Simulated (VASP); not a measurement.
# Lattice of TePd across functionals and dispersion corrections, part 3 of 4

Aim: relax TePd at several levels and hold each cell against experiment. The start is a cell from a database of measured crystal structures.

VASP 6.6.1, plane waves and PAW; the level of theory is named at each step.

Still holding for the runs below: The k-mesh is coarse for a metal.

So far. Step 4 (Relaxation with r2SCAN, k-mesh 5×5×4): It ends at 21.68 Å³/atom, +2.4 % from the start, with 0.05 GPa left. The conventional cell has a = 4.178 and c = 5.736 Å. Step 5 (Relaxation with r2SCAN + rVV10, k-mesh 5×5×4): It ends at 21.46 Å³/atom, +1.4 % from the start, with 0.01 GPa left. The conventional cell has a = 4.166 and c = 5.711 Å. Against plain r2SCAN, the dispersion term moves a by -0.3 % and c by -0.4 %.

**6. Relaxation with optB88-vdW, k-mesh 5×5×4**

This step: optB88-vdW; plane waves and PAW (Te, Pd) (VASP 6.6.1).

optB88-vdW pairs nonlocal correlation with a B88-type exchange refitted to the binding of molecular dimers.

INCAR reads:

```
SYSTEM = TePd
PREC = Accurate
ENCUT = 520
EDIFF = 1E-06
NELM = 100
ISMEAR = -1
SIGMA = 0.05
LREAL = .FALSE.
ALGO = Normal
GGA = BO
AGGAC = 0
LUSE_VDW = .TRUE.
PARAM1 = 0.1833333333
PARAM2 = 0.22
LASPH = .TRUE.
NBANDS = 22
LORBIT = 11
LWAVE = .FALSE.
LCHARG = .FALSE.
KPAR = 4
IBRION = 2
NSW = 60
ISIF = 3
EDIFFG = -0.01
```

POSCAR reads:

```
TePd
1.0
    4.1521000000      0.0000000000      0.0000000000
   -2.0760500000      3.5958240791      0.0000000000
    0.0000000000      0.0000000000      5.6719000000
Te Pd
2 2
Direct
    0.3333333333      0.6666666667      0.2500000000
    0.6666666667      0.3333333333      0.7500000000
    0.0000000000      0.0000000000      0.0000000000
    0.0000000000      0.0000000000      0.5000000000
```

KPOINTS reads:

```
Automatic mesh
0
Gamma
5 5 4
0 0 0
```

PAW data sets: Te and Pd (PBE family, release 64).

The run is started by

```console
$ mpirun -np 4 vasp_std
```

What it wrote:

```text
[banner, memory and clock lines left out]
running    4 mpi-ranks, on    1 nodes
[...]
[... a notice as in an earlier step ...]

 [... a notice as in an earlier step ...]

 LDA part: xc-table for (Slater+PW92), standard interpolation
 POSCAR, INCAR and KPOINTS ok, starting setup
[...]
entering main loop
       N       E                     dE             d eps       ncg     rms          rms(c)
DAV:   1     0.187000208400E+03    0.18700E+03   -0.14147E+04   660   0.129E+03
DAV:   2    -0.523373651944E+00   -0.18752E+03   -0.17663E+03   738   0.260E+02
DAV:   3    -0.814051068958E+01   -0.76171E+01   -0.73721E+01   800   0.514E+01
DAV:   4    -0.825997741812E+01   -0.11947E+00   -0.11940E+00   788   0.687E+00
[...]
DAV:  12    -0.808804257838E+01    0.31145E-05   -0.32481E-05   720   0.338E-02    0.427E-02
DAV:  13    -0.808804107101E+01    0.15074E-05   -0.22060E-06   492   0.110E-02    0.161E-02
DAV:  14    -0.808804016019E+01    0.91083E-06   -0.34149E-06   598   0.145E-02
[...]
DAV:  10    -0.808569649728E+01    0.15150E-05   -0.22957E-06   482   0.151E-02    0.462E-02
DAV:  11    -0.808569646596E+01    0.31324E-07   -0.18503E-06   396   0.724E-03
   2 F= -.80856965E+01 E0= -.80750224E+01  d E =0.234369E-02
 trial-energy change:    0.002344  1 .order   -0.009848   -0.250212    0.230516
 step:   0.4825(harm=  0.5205)  dis= 0.00000  next Energy=    -8.147033 (dE=-0.590E-01)
[...]
N       E                     dE             d eps       ncg     rms          rms(c)
DAV:   1    -0.892915957119E+01   -0.84346E+00   -0.12181E+01   684   0.302E+01    0.626E+00
DAV:   2    -0.835367681245E+01    0.57548E+00   -0.44901E+00   696   0.201E+01    0.283E+00
DAV:   3    -0.816385590444E+01    0.18982E+00   -0.41233E-01   696   0.725E+00    0.123E+00
DAV:   4    -0.815002623109E+01    0.13830E-01   -0.65293E-02   702   0.116E+00    0.427E-01
[...]
DAV:   8    -0.814603850993E+01   -0.13425E-04   -0.62681E-05   760   0.473E-02    0.344E-02
DAV:   9    -0.814602741878E+01    0.11091E-04   -0.21892E-05   708   0.455E-02    0.122E-02
DAV:  10    -0.814602741309E+01    0.56875E-08   -0.43282E-06   676   0.106E-02
   3 F= -.81460274E+01 E0= -.81367382E+01  d E =-.579873E-01
[...]
reached required accuracy - stopping structural energy minimisation
```

Elapsed: 3 min, on 4 MPI ranks of AMD EPYC 7R43, shared host; peak memory 1.7 GiB.

From OUTCAR (step 6):

```text
  Total       -0.0310002     -0.0310002      0.0061515      0.0000000      0.0000000      0.0000000
  in kB       -0.5603952     -0.5603952      0.1112024      0.0000000      0.0000000      0.0000000
  external PRESSURE =      -0.3365293 kB  Pullay stress =       0.0000000 kB

 POSITION                                       TOTAL-FORCE (eV/Angst)
 -----------------------------------------------------------------------------------
     -0.00000      2.43417      1.43936         0.000000      0.000000      0.000000
      2.10805      1.21708      4.31807        -0.000000     -0.000000      0.000000
     -0.00000      0.00000      0.00000         0.000000      0.000000      0.000000
     -0.00000      0.00000      2.87871         0.000000      0.000000      0.000000
 -----------------------------------------------------------------------------------
    total drift:                               -0.000000      0.000000     -0.000000

  FREE ENERGIE OF THE ION-ELECTRON SYSTEM (eV)
  ---------------------------------------------------
  free  energy   TOTEN  =        -8.1460274131 eV

  energy  without entropy=       -8.1274488941  energy(sigma->0) =       -8.13673815

[... 2 parts as in an earlier step ...]

[... 2 further parts left out ...]
[key lines of the parts left out:]
E-fermi :   8.4130
```

It ends at 22.16 Å³/atom, +4.7 % from the start, with -0.03 GPa left. The conventional cell has a = 4.216 and c = 5.757 Å.

**7. Relaxation with rev-vdW-DF2, k-mesh 5×5×4**

This step: rev-vdW-DF2; plane waves and PAW (Te, Pd) (VASP 6.6.1).

rev-vdW-DF2 revises the exchange of vdW-DF2 for solids.

INCAR, as its differences from that of step 6:

```diff
@@ -9,7 +9,8 @@
 ALGO = Normal
-GGA = BO
+GGA = MK
 AGGAC = 0
 LUSE_VDW = .TRUE.
-PARAM1 = 0.1833333333
-PARAM2 = 0.22
+PARAM1 = 0.1234
+PARAM2 = 0.711357
+ZAB_VDW = -1.8867
 LASPH = .TRUE.
```

POSCAR is that of step 6.

KPOINTS is that of step 6.

The run is started by

```console
$ mpirun -np 4 vasp_std
```

What it wrote:

```text
[... set-up lines as in an earlier step ...]
 entering main loop
       N       E                     dE             d eps       ncg     rms          rms(c)
DAV:   1     0.184637624021E+03    0.18464E+03   -0.14125E+04   660   0.129E+03
DAV:   2    -0.222919963561E+01   -0.18687E+03   -0.17585E+03   738   0.259E+02
DAV:   3    -0.984487094486E+01   -0.76157E+01   -0.73725E+01   806   0.513E+01
DAV:   4    -0.996182955746E+01   -0.11696E+00   -0.11689E+00   780   0.681E+00
[...]
DAV:  13    -0.973944507643E+01    0.54801E-05   -0.60814E-06   750   0.181E-02    0.260E-02
DAV:  14    -0.973944220543E+01    0.28710E-05   -0.59197E-06   680   0.230E-02    0.808E-03
DAV:  15    -0.973944205299E+01    0.15243E-06   -0.10881E-06   342   0.709E-03
   1 F= -.97394421E+01 E0= -.97312881E+01  d E =-.973944E+01
[... from here on, the cycles between the ionic steps are left out ...]
   2 F= -.97372423E+01 E0= -.97278155E+01  d E =0.219979E-02
   3 F= -.97534110E+01 E0= -.97446661E+01  d E =-.139690E-01
   4 F= -.97534044E+01 E0= -.97446733E+01  d E =-.139624E-01
   5 F= -.97535062E+01 E0= -.97447661E+01  d E =-.101724E-03
   6 F= -.97535448E+01 E0= -.97447933E+01  d E =-.140374E-03
[...]
reached required accuracy - stopping structural energy minimisation
```

Wall time 4.4 min (4 MPI ranks); peak memory 1.7 GiB; 18 min of CPU time.

Parts of OUTCAR (step 7):

```text
  Total        0.0299979      0.0299979      0.0313331     -0.0000000     -0.0000000      0.0000000
  in kB        0.5556054      0.5556054      0.5803359     -0.0000000     -0.0000000      0.0000000
  external PRESSURE =       0.5638489 kB  Pullay stress =       0.0000000 kB

 POSITION                                       TOTAL-FORCE (eV/Angst)
 -----------------------------------------------------------------------------------
     -0.00000      2.41797      1.42370        -0.000000      0.000000      0.000000
      2.09403      1.20899      4.27111         0.000000      0.000000      0.000000
     -0.00000      0.00000      0.00000         0.000000     -0.000000      0.000000
      0.00000     -0.00000      2.84741         0.000000      0.000000      0.000000
 -----------------------------------------------------------------------------------
    total drift:                               -0.000000      0.000000     -0.000000

  FREE ENERGIE OF THE ION-ELECTRON SYSTEM (eV)
  ---------------------------------------------------
  free  energy   TOTEN  =        -9.7535448193 eV

  energy  without entropy=       -9.7360417297  energy(sigma->0) =       -9.74479327

[... 2 parts as in an earlier step ...]

[... 2 further parts left out ...]
[key lines of the parts left out:]
E-fermi :   8.8008
```

It ends at 21.63 Å³/atom, +2.2 % from the start, with 0.06 GPa left. The conventional cell has a = 4.188 and c = 5.695 Å.

**8. Relaxation with AM05, k-mesh 5×5×4**

This step: AM05; plane waves and PAW (Te, Pd) (VASP 6.6.1).

AM05 is built from the electron gas and the surface model, and does well on lattice constants.

INCAR, as its differences from that of step 7:

```diff
@@ -9,10 +9,5 @@
 ALGO = Normal
-GGA = MK
-AGGAC = 0
-LUSE_VDW = .TRUE.
-PARAM1 = 0.1234
-PARAM2 = 0.711357
-ZAB_VDW = -1.8867
+GGA = AM
+NBANDS = 22
 LASPH = .TRUE.
-NBANDS = 22
 LORBIT = 11
```

POSCAR is that of step 7.

KPOINTS is that of step 7.

The run is started by

```console
$ mpirun -np 4 vasp_std
```

What it wrote:

```text
[... set-up lines as in an earlier step ...]
 entering main loop
       N       E                     dE             d eps       ncg     rms          rms(c)
DAV:   1     0.174518959702E+03    0.17452E+03   -0.14108E+04   660   0.129E+03
DAV:   2    -0.119922599258E+02   -0.18651E+03   -0.17522E+03   744   0.259E+02
DAV:   3    -0.194517201992E+02   -0.74595E+01   -0.72265E+01   812   0.511E+01
DAV:   4    -0.195643804342E+02   -0.11266E+00   -0.11260E+00   772   0.668E+00
[...]
DAV:  13    -0.192840672187E+02    0.46171E-05   -0.15622E-05   756   0.295E-02    0.132E-02
DAV:  14    -0.192840659179E+02    0.13008E-05   -0.48268E-06   700   0.200E-02    0.795E-03
DAV:  15    -0.192840660365E+02   -0.11852E-06   -0.53146E-07   372   0.486E-03
   1 F= -.19284066E+02 E0= -.19276033E+02  d E =-.192841E+02
[...]
2 F= -.19284489E+02 E0= -.19277108E+02  d E =-.422800E-03
[...]
3 F= -.19290068E+02 E0= -.19282379E+02  d E =-.600204E-02
[...]
4 F= -.19290967E+02 E0= -.19283235E+02  d E =-.898819E-03
[...]
5 F= -.19291124E+02 E0= -.19283343E+02  d E =-.105553E-02
[...]
reached required accuracy - stopping structural energy minimisation
```

Elapsed: 57 s, on 4 MPI ranks; peak memory 0.74 GiB.

Parts of OUTCAR (step 8):

```text
  Total       -0.0155073     -0.0155073      0.0379290      0.0000000      0.0000000      0.0000000
  in kB       -0.2973207     -0.2973207      0.7272089      0.0000000      0.0000000      0.0000000
  external PRESSURE =       0.0441892 kB  Pullay stress =       0.0000000 kB

 POSITION                                       TOTAL-FORCE (eV/Angst)
 -----------------------------------------------------------------------------------
     -0.00000      2.39647      1.40012         0.000000     -0.000000      0.000000
      2.07541      1.19824      4.20036        -0.000000      0.000000      0.000000
      0.00000     -0.00000      5.60048        -0.000000     -0.000000      0.000000
      0.00000     -0.00000      2.80024        -0.000000     -0.000000      0.000000
 -----------------------------------------------------------------------------------
    total drift:                               -0.000000      0.000000     -0.000000

  FREE ENERGIE OF THE ION-ELECTRON SYSTEM (eV)
  ---------------------------------------------------
  free  energy   TOTEN  =       -19.2911235996 eV

  energy  without entropy=      -19.2755625016  energy(sigma->0) =      -19.28334305

[... 2 parts as in an earlier step ...]

[... 2 further parts left out ...]
[key lines of the parts left out:]
E-fermi :   9.3284
```

It ends at 20.89 Å³/atom, -1.3 % from the start, with 0.00 GPa left. The conventional cell has a = 4.151 and c = 5.600 Å.

**9. Starting orbitals for the hybrid**

This step: LDA; plane waves and PAW (Te, Pd) (VASP 6.6.1).

A hybrid converges badly from random orbitals, so a cheap semilocal run writes a WAVECAR on the same mesh first.

INCAR reads:

```
SYSTEM = TePd
PREC = Accurate
ENCUT = 520
EDIFF = 1E-05
NELM = 100
ISMEAR = -1
SIGMA = 0.05
LREAL = .FALSE.
ALGO = Normal
GGA = CA
NBANDS = 22
LASPH = .TRUE.
LORBIT = 11
LWAVE = .TRUE.
LCHARG = .FALSE.
KPAR = 4
```

POSCAR is that of step 8.

KPOINTS reads:

```
Automatic mesh
0
Gamma
4 4 3
0 0 0
```

The run is started by

```console
$ mpirun -np 4 vasp_std
```

What it wrote:

```text
[banner, memory and clock lines left out]
running    4 mpi-ranks, on    1 nodes
 distrk:  each k-point on    1 cores,    4 groups
 distr:  one band on    1 cores,    1 groups

 POSCAR found type information on POSCAR TePd
 POSCAR found :  2 types and       4 ions
 [... a notice as in an earlier step ...]

 LDA part: xc-table for (Slater(with rela. corr.)+CA(PZ))
 , standard interpolation
 POSCAR, INCAR and KPOINTS ok, starting setup
 FFT: planning ... GRIDC
 FFT: planning ... GRID_SOFT
 FFT: planning ... GRID
 WAVECAR not read
 entering main loop
       N       E                     dE             d eps       ncg     rms          rms(c)
DAV:   1     0.178584850356E+03    0.17858E+03   -0.14195E+04   352   0.130E+03
DAV:   2    -0.146729184236E+02   -0.19326E+03   -0.18115E+03   426   0.262E+02
DAV:   3    -0.224889643314E+02   -0.78160E+01   -0.75936E+01   438   0.517E+01
DAV:   4    -0.226014623630E+02   -0.11250E+00   -0.11245E+00   388   0.677E+00
DAV:   5    -0.226043079992E+02   -0.28456E-02   -0.28456E-02   424   0.109E+00    0.167E+01
DAV:   6    -0.223062245059E+02    0.29808E+00   -0.10696E+00   358   0.950E+00    0.964E+00
DAV:   7    -0.222477746254E+02    0.58450E-01   -0.35754E-01   370   0.596E+00    0.304E+00
DAV:   8    -0.222030142058E+02    0.44760E-01   -0.17203E-01   364   0.403E+00    0.112E+00
DAV:   9    -0.222033036995E+02   -0.28949E-03   -0.60670E-03   388   0.458E-01    0.758E-01
DAV:  10    -0.222025805648E+02    0.72313E-03   -0.40839E-03   364   0.481E-01    0.215E-01
DAV:  11    -0.222024325185E+02    0.14805E-03   -0.22860E-04   418   0.152E-01    0.162E-01
DAV:  12    -0.222024131216E+02    0.19397E-04   -0.65233E-05   370   0.539E-02    0.562E-02
DAV:  13    -0.222024108641E+02    0.22576E-05   -0.30598E-06   176   0.126E-02
   1 F= -.22202411E+02 E0= -.22192067E+02  d E =-.206868E-01
 writing wavefunctions
```

Elapsed: 6.2 s, on 4 MPI ranks; peak memory 0.57 GiB.

Parts of OUTCAR (step 9):

```text
   k-points           NKPTS =      8   k-points in BZ     NKDIM =      8   number of bands    NBANDS=     22

   NELECT =      32.0000    total number of electrons

 E-fermi :   8.8872

 k-point     1 :       0.0000    0.0000    0.0000
  band No.  band energies     occupation
    ...
     11       6.7752      2.00000
     12       6.7752      2.00000
     13       7.8240      2.00000
     14       7.8240      2.00000
     15       8.6858      1.96502
     16       9.3562      0.00017
     17      10.7315      0.00000
     18      10.7315      0.00000
     19      11.2373      0.00000
     20      12.1733      0.00000
    ...

  Total       -1.2825682     -1.2825682     -2.0476216      0.0000000      0.0000000      0.0000000
  in kB      -24.2658918    -24.2658918    -38.7405223      0.0000000      0.0000000      0.0000000
  external PRESSURE =     -29.0907687 kB  Pullay stress =       0.0000000 kB

 POSITION                                       TOTAL-FORCE (eV/Angst)
 -----------------------------------------------------------------------------------
     -0.00000      2.39722      1.41797         0.000000     -0.000000      0.000000
      2.07605      1.19861      4.25392        -0.000000      0.000000      0.000000
      0.00000      0.00000      0.00000         0.000000      0.000000      0.000000
      0.00000      0.00000      2.83595         0.000000      0.000000      0.000000
 -----------------------------------------------------------------------------------
    total drift:                               -0.000000      0.000000     -0.000000

  FREE ENERGIE OF THE ION-ELECTRON SYSTEM (eV)
  ---------------------------------------------------
  free  energy   TOTEN  =       -22.2024108641 eV

  energy  without entropy=      -22.1817240556  energy(sigma->0) =      -22.19206746

[... 6 parts as in an earlier step ...]

[... 10 further parts left out ...]
```

At this level the cell is under a tension of 2.9 GPa, so at these settings it is away from equilibrium.

This step gave:

```
SCF cycles              : 13
irreducible k-points    : 8
free energy (TOTEN)     : -22.20 eV
energy at zero smearing : -22.19 eV
Fermi energy            : 8.887 eV
pressure                : -2.909 GPa
```

(Continued in part 4 of 4.)

[Lines on the potential files, build, host, timing and source positions are cut from VASP's logs without a mark.]

[Logs are printed without paths, hosts, clocks, repeated set-up lines and the standing remarks that a program may print on its own settings, such as how far it seeks lower states.]

[Hosts, paths, dates, database ids (printed as entryN), source tags and the programs' standing remarks are cut or masked in the printed files.]

[A measured line is paired with the nearest computed mode of its activity, which favours agreement.]

[In band tables of VASP the shares of atoms and orbitals are scaled to a sum of 1 inside the atoms' spheres.]
